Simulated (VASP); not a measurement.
# MgAl2C2 (mix) (P-3m1) in VASP: further runs

Runs on MgAl2C2 (mix). Level: PBEsol. Tasks: single point, relaxation of cell and atoms.

Program: VASP 6.6.1. These are calculated values, not measurements. Logs are shortened: lines on timing, memory, paths and dates and some standing lists are left out, and cuts for length are marked.

### Step 1. Starting point

Symmetry: P-3m1, No. 164, trigonal system. Conventional cell: a = 3.375 Å, b = 3.375 Å, c = 5.774 Å, α = 90.00°, β = 90.00°, γ = 120.00°. Mg (site symmetry -3m) has 6 C at 2.49 Å and 6 Al at 2.81 Å as nearest neighbours. Al (site symmetry 3m) has 4 C at 2.00 to 2.20 Å as nearest neighbours. Around C (site symmetry 3m) lie 4 Al at 2.00 to 2.20 Å.

### Step 2. Single point, PBEsol

Input file INCAR:

```
PREC = Accurate
ENCUT = 520
EDIFF = 1E-6
ISMEAR = 0
SIGMA = 0.02
LREAL = False
LASPH = True
NELM = 100
ALGO = Normal
ISIF = 2
LWAVE = False
LCHARG = True
GGA = PS
LELF = True
LVHAR = True
NBANDS = 16
```

Input file KPOINTS:

```
Automatic mesh
0
Gamma
  9 9 6
```

Input file POSCAR:

```
MgAl2C2
1.0
    3.3753542923      0.0000000000      0.0000000000
   -1.6876771462      2.9231425639      0.0000000000
    0.0000000000      0.0000000000      5.7740121903
Mg Al C
1 2 2
Direct
    0.0000000000      0.0000000000      0.0000000000
    0.3333333333      0.6666666667      0.3499738285
    0.6666666667      0.3333333333      0.6500261715
    0.3333333333      0.6666666667      0.7306831109
    0.6666666667      0.3333333333      0.2693168891
```

Potentials or basis: VASP PAW PBE potentials, release 64 (Mg, Al, C).

Run with:

```console
$ cat potpaw_PBE.64/Mg/POTCAR potpaw_PBE.64/Al/POTCAR potpaw_PBE.64/C/POTCAR > POTCAR
$ mpirun -np 1 vasp_std > vasp.out
```

OUTCAR:

```text
PREC = Accurate
   ENCUT = 520
   EDIFF = 1E-6
   ISMEAR = 0
   LREAL = False
   LASPH = True
   NELM = 100
   ISIF = 2
   GGA = PS

 ion  position               nearest neighbor table
   1  0.000  0.000  0.000-   4 2.49   5 2.49   5 2.49   4 2.49   5 2.49   4 2.49   2 2.81   3 2.81
                             2 2.81   3 2.81   3 2.81   2 2.81
   2  0.333  0.667  0.350-   5 2.00   5 2.00   5 2.00   4 2.20   3 2.61   3 2.61   3 2.61   1 2.81
                             1 2.81   1 2.81
   3  0.667  0.333  0.650-   4 2.00   4 2.00   4 2.00   5 2.20   2 2.61   2 2.61   2 2.61   1 2.81
                             1 2.81   1 2.81
   4  0.333  0.667  0.731-   3 2.00   3 2.00   3 2.00   2 2.20   1 2.49   1 2.49   1 2.49
   5  0.667  0.333  0.269-   2 2.00   2 2.00   2 2.00   3 2.20   1 2.49   1 2.49   1 2.49

  LATTYP: Found a hexagonal cell.
 ALAT       =     3.3753542923
 C/A-ratio  =     1.7106388516

  Lattice vectors:

 A1 = (   3.3753542923,   0.0000000000,   0.0000000000)
 A2 = (  -1.6876771462,   2.9231425639,   0.0000000000)
 A3 = (   0.0000000000,   0.0000000000,   5.7740121903)

Analysis of symmetry for initial positions (statically):
=====================================================================
 Subroutine PRICEL returns:
 Original cell was already a primitive cell.

 Routine SETGRP: Setting up the symmetry group for a
 hexagonal supercell.

 Subroutine GETGRP returns: Found 12 space group operations
 (whereof 12 operations were pure point group operations)
 out of a pool of 24 trial point group operations.

The static configuration has the point symmetry D_3d.

Analysis of symmetry for dynamics (positions and initial velocities):
=====================================================================
 Subroutine PRICEL returns:
 Original cell was already a primitive cell.

 Routine SETGRP: Setting up the symmetry group for a
 hexagonal supercell.

 Subroutine GETGRP returns: Found 12 space group operations
 (whereof 12 operations were pure point group operations)
 out of a pool of 24 trial point group operations.

The dynamic configuration has the point symmetry D_3d.

 Subroutine INISYM returns: Found 12 space group operations
 (whereof 12 operations are pure point group operations),
 and found     1 'primitive' translations

----------------------------------------------------------------------------------------

                                     Primitive cell

  volume of cell :      56.9701

[... 93 lines left out ...]
   NELM   =    100;   NELMIN=  2; NELMDL= -5     # of ELM steps
   EDIFF  = 0.1E-05   stopping-criterion for ELM
   LREAL  =      F    real-space projection
   EDIFFG = 0.1E-04   stopping-criterion for IOM
   NSW    =      0    number of steps for IOM
   IBRION =     -1    ionic relax: 0-MD 1-quasi-New 2-CG
   NFREE  =      0    steps in history (QN), initial steepest desc. (CG)
   ISIF   =      2    stress and relaxation
   ISYM   =      2    0-nonsym 1-usesym 2-fastsym
   POTIM  = 0.5000    time-step for ionic-motion
   TEBEG  =    0.0;   TEEND  =   0.0 temperature during run
   PSTRESS=    0.0 pullay stress
   NELECT =      16.0000    total number of electrons
   NUPDOWN=      -1.0000    fix difference up-down
   EMIN   =  10.00;   EMAX   =-10.00  energy-range for DOS
   EFERMI =   0.00;   METHOD = LEGACY
   ISMEAR =     0;   SIGMA  =   0.02  broadening in eV -4-tet -1-fermi 0-gaus
   EFERMI_NEDOS =   21; number of points for ismear=-14 and -15
   IALGO  =     38    algorithm
   IMIX   =      4    mixing-type and parameters
     AMIX     =   0.40;   BMIX     =  1.00
     AMIX_MAG =   1.60;   BMIX_MAG =  1.00
  volume/ion in A,a.u.               =      11.39        76.89
  Fermi-wavevector in a.u.,A,eV,Ry     =   1.072093  2.025962 15.638311  1.149383
  Thomas-Fermi vector in A             =   2.207853
   LORBIT       =      0    0 simple, 1 ext, 2 COOP (PROOUT), +10 PAW based schemes
   GGA     = PS    functional components
   LHFCALC =     F    Hartree Fock is set to
   AEXX    =    0.0000 exact exchange contribution
   IVDW    =     0    specifies the selected vdW correction
   LEPSILON=     F    determine dielectric tensor
   LRPA    =     F    only Hartree local field effects (RPA)
 non-spin polarized calculation
 Gauss-broadening in eV      SIGMA  =   0.02
  energy-cutoff  :      520.00
  volume of cell :       56.97
 maximum number of plane-waves:      1557
 NGX is ok and might be reduce to    28
   NGX = 13   NGY = 13   NGZ = 21

 number of electron      16.0000000 magnetization

 Free energy of the ion-electron system (eV)
  ---------------------------------------------------
  ext. energy  EPLUGINS =         0.00000000
  ---------------------------------------------------
  free energy    TOTEN  =       -29.61152578 eV

  energy without entropy =      -29.61152578  energy(sigma->0) =      -29.61152578

 E-fermi :   6.8083     XC(G=0): -10.8815

 val. band max:        6.7064510177   @ k =   0.1111   0.0000   0.0000
 cond. band min:       8.3971343658   @ k =   0.0000   0.4444   0.3333
 fundamental gap:      1.6906833482
 Fermi energy:         6.8082814316

 k-point     1 :       0.0000    0.0000    0.0000
  band No.  band energies     occupation
      1      -6.5866      2.00000
      2      -4.0045      2.00000
      3       0.1977      2.00000
      4       5.6203      2.00000
      5       5.6203      2.00000
      6       6.4953      2.00000
[... 433 lines left out ...]
      3       1.5282      2.00000
      4       2.3895      2.00000
      5       3.0765      2.00000
      6       4.3632      2.00000
[... 8 lines left out ...]
     15      15.3190      0.00000
     16      15.9043      0.00000

 [... further k-points ...]
[... 5 lines left out ...]
  --------------------------------------------------------------------------------------
  -------------------------------------------------------------------------------------
  Total        0.0168382      0.0168382     -0.0340914     -0.0000000      0.0000000      0.0000000
  in kB        0.4735426      0.4735426     -0.9587575     -0.0000000      0.0000000      0.0000000
  external PRESSURE =      -0.0038907 kB  Pullay stress =       0.0000000 kB

 VOLUME and BASIS-vectors are now :
 -----------------------------------------------------------------------------
  energy-cutoff  :      520.00
  volume of cell :       56.97
      direct lattice vectors                 reciprocal lattice vectors
     3.375354292  0.000000000  0.000000000     0.296265196  0.171048791  0.000000000
    -1.687677146  2.923142564  0.000000000     0.000000000  0.342097581  0.000000000
     0.000000000  0.000000000  5.774012190     0.000000000  0.000000000  0.173189797

 POSITION                                       TOTAL-FORCE (eV/Angst)
 -----------------------------------------------------------------------------------
      0.00000      0.00000      0.00000         0.000000      0.000000      0.000000
     -0.00000      1.94876      2.02075         0.000000     -0.000000     -0.000584
      1.68768      0.97438      3.75326        -0.000000      0.000000      0.000584
     -0.00000      1.94876      4.21897        -0.000000     -0.000000      0.009691
      1.68768      0.97438      1.55504        -0.000000      0.000000     -0.009691
 -----------------------------------------------------------------------------------
    total drift:                                0.000000     -0.000000     -0.000000

  FREE ENERGIE OF THE ION-ELECTRON SYSTEM (eV)
  ---------------------------------------------------
  free  energy   TOTEN  =       -29.6115257827 eV

  energy  without entropy=      -29.6115257827  energy(sigma->0) =      -29.61152578
```

OSZICAR:

```text
N       E                     dE             d eps       ncg     rms          rms(c)
DAV:   1     0.264232276690E+02    0.26423E+02   -0.67097E+03  2008   0.855E+02
DAV:   2    -0.303436344513E+02   -0.56767E+02   -0.51373E+02  2888   0.142E+02
DAV:   3    -0.336798195427E+02   -0.33362E+01   -0.33165E+01  2600   0.334E+01
DAV:   4    -0.337116314445E+02   -0.31812E-01   -0.31808E-01  2424   0.395E+00
DAV:   5    -0.337120407417E+02   -0.40930E-03   -0.40928E-03  2560   0.461E-01    0.981E+00
DAV:   6    -0.297088590452E+02    0.40032E+01   -0.80286E+00  2552   0.163E+01    0.310E+00
DAV:   7    -0.296576591877E+02    0.51200E-01   -0.10142E+00  2736   0.553E+00    0.212E+00
DAV:   8    -0.296186383182E+02    0.39021E-01   -0.10239E-01  2424   0.208E+00    0.505E-01
DAV:   9    -0.296115472507E+02    0.70911E-02   -0.24045E-02  2568   0.903E-01    0.141E-01
DAV:  10    -0.296115320213E+02    0.15229E-04   -0.13627E-03  2392   0.237E-01    0.610E-02
DAV:  11    -0.296115387541E+02   -0.67328E-05   -0.92480E-05  2632   0.663E-02    0.364E-02
DAV:  12    -0.296115258758E+02    0.12878E-04   -0.47873E-05  2624   0.392E-02    0.437E-03
DAV:  13    -0.296115257827E+02    0.93113E-07   -0.25789E-06  2240   0.997E-03
   1 F= -.29611526E+02 E0= -.29611526E+02  d E =-.768247E-15
```

Wall time 94 s (1 thread of Intel Xeon Platinum 8375C at 2.90GHz (Ice Lake), shared host); peak memory 0.22 GiB.

What came out:

```
Free energy            : -29.6115 eV
Pressure               : 0.0 GPa
Largest force          : 0.010 eV/Å
Band gap on the k mesh : 1.69 eV, indirect (least direct gap 2.92 eV)
```

Forces in eV/Å, atoms in the order of the input:
```
Mg   0.000  0.000  0.000
Al   0.000  0.000 -0.001
Al   0.000  0.000  0.001
C    0.000  0.000  0.010
C    0.000  0.000 -0.010
```

Levels at points of the mesh, in eV from the valence-band top:
| k point | band 5 | band 6 | band 7 | band 8 | band 9 | band 10 | band 11 | band 12 |
| --- | --- | --- | --- | --- | --- | --- | --- | --- |
| (0.00, 0.00, 0.00) | -1.09 | -0.21 | -0.19 | -0.19 | 3.36 | 4.53 | 6.63 | 6.63 |
| (0.00, 0.00, 0.50) | -0.91 | -0.91 | -0.41 | -0.41 | 4.40 | 5.35 | 6.55 | 6.55 |

Caveat: the PAW data sets were made with another functional, which shifts forces and pressure a little; an odd mesh through Γ misses points on the zone boundary, where band edges often lie.

### Step 3. Relaxation of cell and atoms, PBEsol

Input file INCAR:

```
SYSTEM = MgAl2C2
  PREC = Accurate
  ENCUT = 600
  EDIFF = 1E-6
  ISMEAR = 0
  SIGMA = 0.02
  LREAL = .False.
  LASPH = .True.
  NELM = 100
  ALGO = Normal
  ISIF = 3
  LWAVE = .False.
  LCHARG = .False.
  GGA = PS
  IBRION = 2
  NSW = 100
  EDIFFG = -0.002
```

Input file KPOINTS:

```
Automatic mesh
0
Gamma
  9 9 6
  0 0 0
```

Input file POSCAR:

```
MgAl2C2
1.0
    3.3763418900      0.0000000000      0.0000000000
   -1.6881709450      2.9239978486      0.0000000000
    0.0000000000      0.0000000000      5.7690548131
Mg Al C
1 2 2
Direct
    0.0000000000      0.0000000000      0.0000000000
    0.3333333333      0.6666666667      0.3501633351
    0.6666666667      0.3333333333      0.6498366649
    0.3333333333      0.6666666667      0.7308527523
    0.6666666667      0.3333333333      0.2691472477
```

Potentials or basis: VASP PAW PBE potentials, release 64 (Mg, Al, C).

Run with:

```console
$ cat potpaw_PBE.64/Mg/POTCAR potpaw_PBE.64/Al/POTCAR potpaw_PBE.64/C/POTCAR > POTCAR
$ mpirun -np 1 vasp_std > vasp.out
```

Wall time 3.4 min (1 thread of Intel Xeon Platinum 8375C at 2.90GHz (Ice Lake), shared host); peak memory 0.23 GiB.

The run converged. Its results:

```yaml
Free_energy: -29.6132 eV
Relaxed_volume: 11.38 Å³/atom
Relaxed_cell: a = 3.375 Å, b = 3.375 Å, c = 5.769 Å, α = 90.00°, β = 90.00°, γ = 120.00°
Space_group_after_relaxing_to_0.05_Å: P-3m1 (No. 164)
Energy_gained_by_relaxing: 0.0 meV/atom
Ionic_steps: 10
Pressure_after_relaxing: 0.0 GPa
Band_gap_on_the_k_mesh: 1.69 eV, indirect (least direct gap 2.92 eV)
```

Final structure:
```cif
data_structure
_symmetry_space_group_name_H-M 'P 1'
_symmetry_Int_Tables_number 1
_cell_length_a 3.3752
_cell_length_b 3.3752
_cell_length_c 5.7693
_cell_angle_alpha 90.000
_cell_angle_beta 90.000
_cell_angle_gamma 120.000
_cell_volume 56.92
loop_
_atom_site_label
_atom_site_type_symbol
_atom_site_fract_x
_atom_site_fract_y
_atom_site_fract_z
_atom_site_occupancy
Mg1 Mg 0.00000 0.00000 0.00000 1
Al1 Al 0.33333 0.66667 0.34991 1
Al2 Al 0.66667 0.33333 0.65009 1
C1 C 0.33333 0.66667 0.73087 1
C2 C 0.66667 0.33333 0.26913 1
```

Levels at points of the mesh, in eV from the valence-band top:
```
           k point  band 5  band 6  band 7  band 8  band 9  band 10  band 11  band 12
(0.00, 0.00, 0.00)   -1.09   -0.21   -0.20   -0.20    3.37     4.52     6.62     6.62
(0.00, 0.00, 0.50)   -0.91   -0.91   -0.41   -0.41    4.40     5.34     6.54     6.54
```

Caveat: the PAW data sets were made with another functional, which shifts forces and pressure a little; an odd mesh through Γ misses points on the zone boundary, where band edges often lie. PBEsol gaps usually lie below the measured ones, often by a third to a half.

### Step 4. Single point, PBEsol

Input file INCAR:

```
ALGO = Normal
EDIFF = 1E-7
ENCUT = 520
GGA = PS
ISIF = 2
ISMEAR = 0
LASPH = True
LCHARG = True
LELF = True
LREAL = False
LVHAR = True
LWAVE = False
NBANDS = 16
NELM = 100
PREC = Accurate
SIGMA = 0.1
```

Input file KPOINTS:

```
k-points
0
Gamma
  6 6 4
```

POSCAR is that of step 3.

Run with:

```console
$ cat potpaw_PBE.64/Mg/POTCAR potpaw_PBE.64/Al/POTCAR potpaw_PBE.64/C/POTCAR > POTCAR
$ mpirun -np 1 vasp_std > vasp.out
```

Run time: 49 s. Hardware: 1 thread of Intel Xeon Platinum 8375C at 2.90GHz (Ice Lake), shared host; peak memory 0.19 GiB.

Results (log left out):

```
Free energy            : -29.6050 eV
Pressure               : 0.0 GPa
Largest force          : 0.023 eV/Å
Band gap on the k mesh : 1.78 eV, indirect (least direct gap 2.98 eV)
```

Forces in eV/Å, atoms in the order of the input:
```
Mg   0.000  0.000  0.000
Al   0.000  0.000 -0.023
Al   0.000  0.000  0.023
C    0.000  0.000 -0.012
C    0.000  0.000  0.012
```

Levels at points of the mesh, in eV from the valence-band top:
| k point | band 4 | band 5 | band 6 | band 7 | band 8 | band 9 | band 10 | band 11 | band 12 | band 13 |
| --- | --- | --- | --- | --- | --- | --- | --- | --- | --- | --- |
| (0.00, 0.00, 0.00) | -1.08 | -1.08 | -0.20 | -0.18 | -0.18 | 3.38 | 4.52 | 6.62 | 6.62 | 6.83 |
| (0.50, 0.00, 0.00) | -5.10 | -3.70 | -2.58 | -2.15 | -1.02 | 1.96 | 4.38 | 4.72 | 6.59 | 7.40 |
| (0.00, 0.00, 0.50) | -3.31 | -0.90 | -0.90 | -0.40 | -0.40 | 4.40 | 5.35 | 6.54 | 6.54 | 6.71 |
| (0.50, 0.00, 0.50) | -6.02 | -2.36 | -1.87 | -1.56 | -1.40 | 1.85 | 3.60 | 4.02 | 4.68 | 7.99 |

Caveat: the PAW data sets were made with another functional, which shifts forces and pressure a little.

### Step 5. Relaxation of cell and atoms, PBEsol

This run uses another cell than the first one, of 11.49 Å³/atom, 1.008 times its volume.

Input file INCAR:

```
SYSTEM = MgAl2C2
ALGO = Normal
EDIFF = 1E-7
EDIFFG = -0.05
ENCUT = 600
GGA = PS
IBRION = 2
ISIF = 3
ISMEAR = 0
LASPH = .True.
LCHARG = .False.
LREAL = .False.
LWAVE = .False.
NELM = 100
NSW = 100
PREC = Accurate
SIGMA = 0.1
```

Input file KPOINTS:

```
k-points
0
Gamma
  6 6 4
  0 0 0
```

Input file POSCAR:

```
MgAl2C2
1.0
    3.3770000000      0.0000000000      0.0000000000
   -1.6885000000      2.9245677886      0.0000000000
    0.0000000000      0.0000000000      5.8170000000
Mg Al C
1 2 2
Direct
    0.0000000000      0.0000000000      0.0000000000
    0.3333333333      0.6666666667      0.3773000000
    0.6666666667      0.3333333333      0.6227000000
    0.3333333333      0.6666666667      0.7346000000
    0.6666666667      0.3333333333      0.2654000000
```

Run with:

```console
$ cat potpaw_PBE.64/Mg/POTCAR potpaw_PBE.64/Al/POTCAR potpaw_PBE.64/C/POTCAR > POTCAR
$ mpirun -np 1 vasp_std > vasp.out
```

It took 2.3 min on 1 thread of Intel Xeon Platinum 8375C at 2.90GHz (Ice Lake), shared host; peak memory 0.2 GiB.

It converged, with:

```yaml
Free_energy: -29.6068 eV
Relaxed_volume: 11.39 Å³/atom
Relaxed_cell: a = 3.374 Å, b = 3.374 Å, c = 5.776 Å, α = 90.00°, β = 90.00°, γ = 120.00°
Space_group_after_relaxing_to_0.05_Å: P-3m1 (No. 164)
Energy_gained_by_relaxing: 97.9 meV/atom
Ionic_steps: 7
Pressure_after_relaxing: 0.0 GPa
Largest_force_after_relaxing: 0.020 eV/Å
Band_gap_on_the_k_mesh: 1.78 eV, indirect (least direct gap 2.97 eV)
```

Forces on the atoms (eV/Å):
```
Mg   0.000  0.000  0.000
Al   0.000  0.000 -0.020
Al   0.000  0.000  0.020
C    0.000  0.000  0.000
C    0.000  0.000  0.000
```

Stress tensor (GPa, compression positive):
```
 0.09  0.00  0.00
 0.00  0.09  0.00
 0.00  0.00 -0.29
```

The path:
```
step  energy change (eV)  largest force (eV/Å)  pressure (GPa)  volume (Å³)
   1              0.0000                3.0579            0.49        57.45
   2             -0.4810                0.1276           -1.71        57.74
   3             -0.4812                0.1519           -1.72        57.75
   4             -0.4870                0.1680            0.96        56.72
   5             -0.4874                0.1643            0.34        56.94
   6             -0.4894                0.0507            0.08        56.95
   7             -0.4896                0.0198           -0.04        56.95
```

Final structure:
```xyz
5
Lattice="3.3743 0.0000 0.0000 -1.6872 2.9222 0.0000 0.0000 0.0000 5.7760" Properties=species:S:1:pos:R:3 pbc="T T T"
Mg    0.0000    0.0000    0.0000
Al    0.0000    1.9482    2.0226
Al    1.6872    0.9741    3.7534
C     0.0000    1.9482    4.2203
C     1.6872    0.9741    1.5557
```

Levels at points of the mesh, in eV from the valence-band top:
```
           k point  band 4  band 5  band 6  band 7  band 8  band 9  band 10  band 11  band 12
(0.00, 0.00, 0.00)   -1.07   -1.07   -0.20   -0.18   -0.18    3.38     4.55     6.65     6.65
(0.50, 0.00, 0.00)   -5.10   -3.69   -2.57   -2.14   -1.01    1.97     4.38     4.73     6.61
(0.00, 0.00, 0.50)   -3.32   -0.89   -0.89   -0.39   -0.39    4.42     5.37     6.57     6.69
(0.50, 0.00, 0.50)   -6.01   -2.35   -1.87   -1.56   -1.39    1.85     3.60     4.04     4.69
```

Caveat: the PAW data sets were made with another functional, which shifts forces and pressure a little; the relaxation stopped at a loose force limit of 0.05 eV/Å, so its end isn't a converged minimum. As with any semilocal functional, this PBEsol gap is likely too small.

### Step 6. Summary

```tsv
task	cell	k mesh	cutoff (eV)	smearing	gap on the mesh (eV)	pressure (GPa)	relaxed volume (Å³/atom)	largest force (eV/Å)
single point	P-3m1, 11.39 Å³/atom	9 × 9 × 6	520	gaussian 0.02 eV	1.69	0.0	-	0.01
relaxation of cell and atoms	relaxed	9 × 9 × 6	600	gaussian 0.02 eV	1.69	0.0	11.38	-
single point	P-3m1, 11.39 Å³/atom	6 × 6 × 4	520	gaussian 0.1 eV	1.78	0.0	-	0.02
relaxation of cell and atoms	relaxed	6 × 6 × 4	600	gaussian 0.1 eV	1.78	0.0	11.39	0.02
```

Alike in all rows: level PBEsol; potentials or basis VASP PAW PBE potentials, release 64 (Mg, Al, C); no spin polarisation.

Caveats: the PAW data sets were made with another functional, which shifts forces and pressure a little; an odd mesh through Γ misses points on the zone boundary, where band edges often lie (some runs); the relaxation stopped at a loose force limit of 0.05 eV/Å, so its end isn't a converged minimum (some runs).

Total energies depend on the potentials used, so only differences within one code and one set of settings carry meaning.
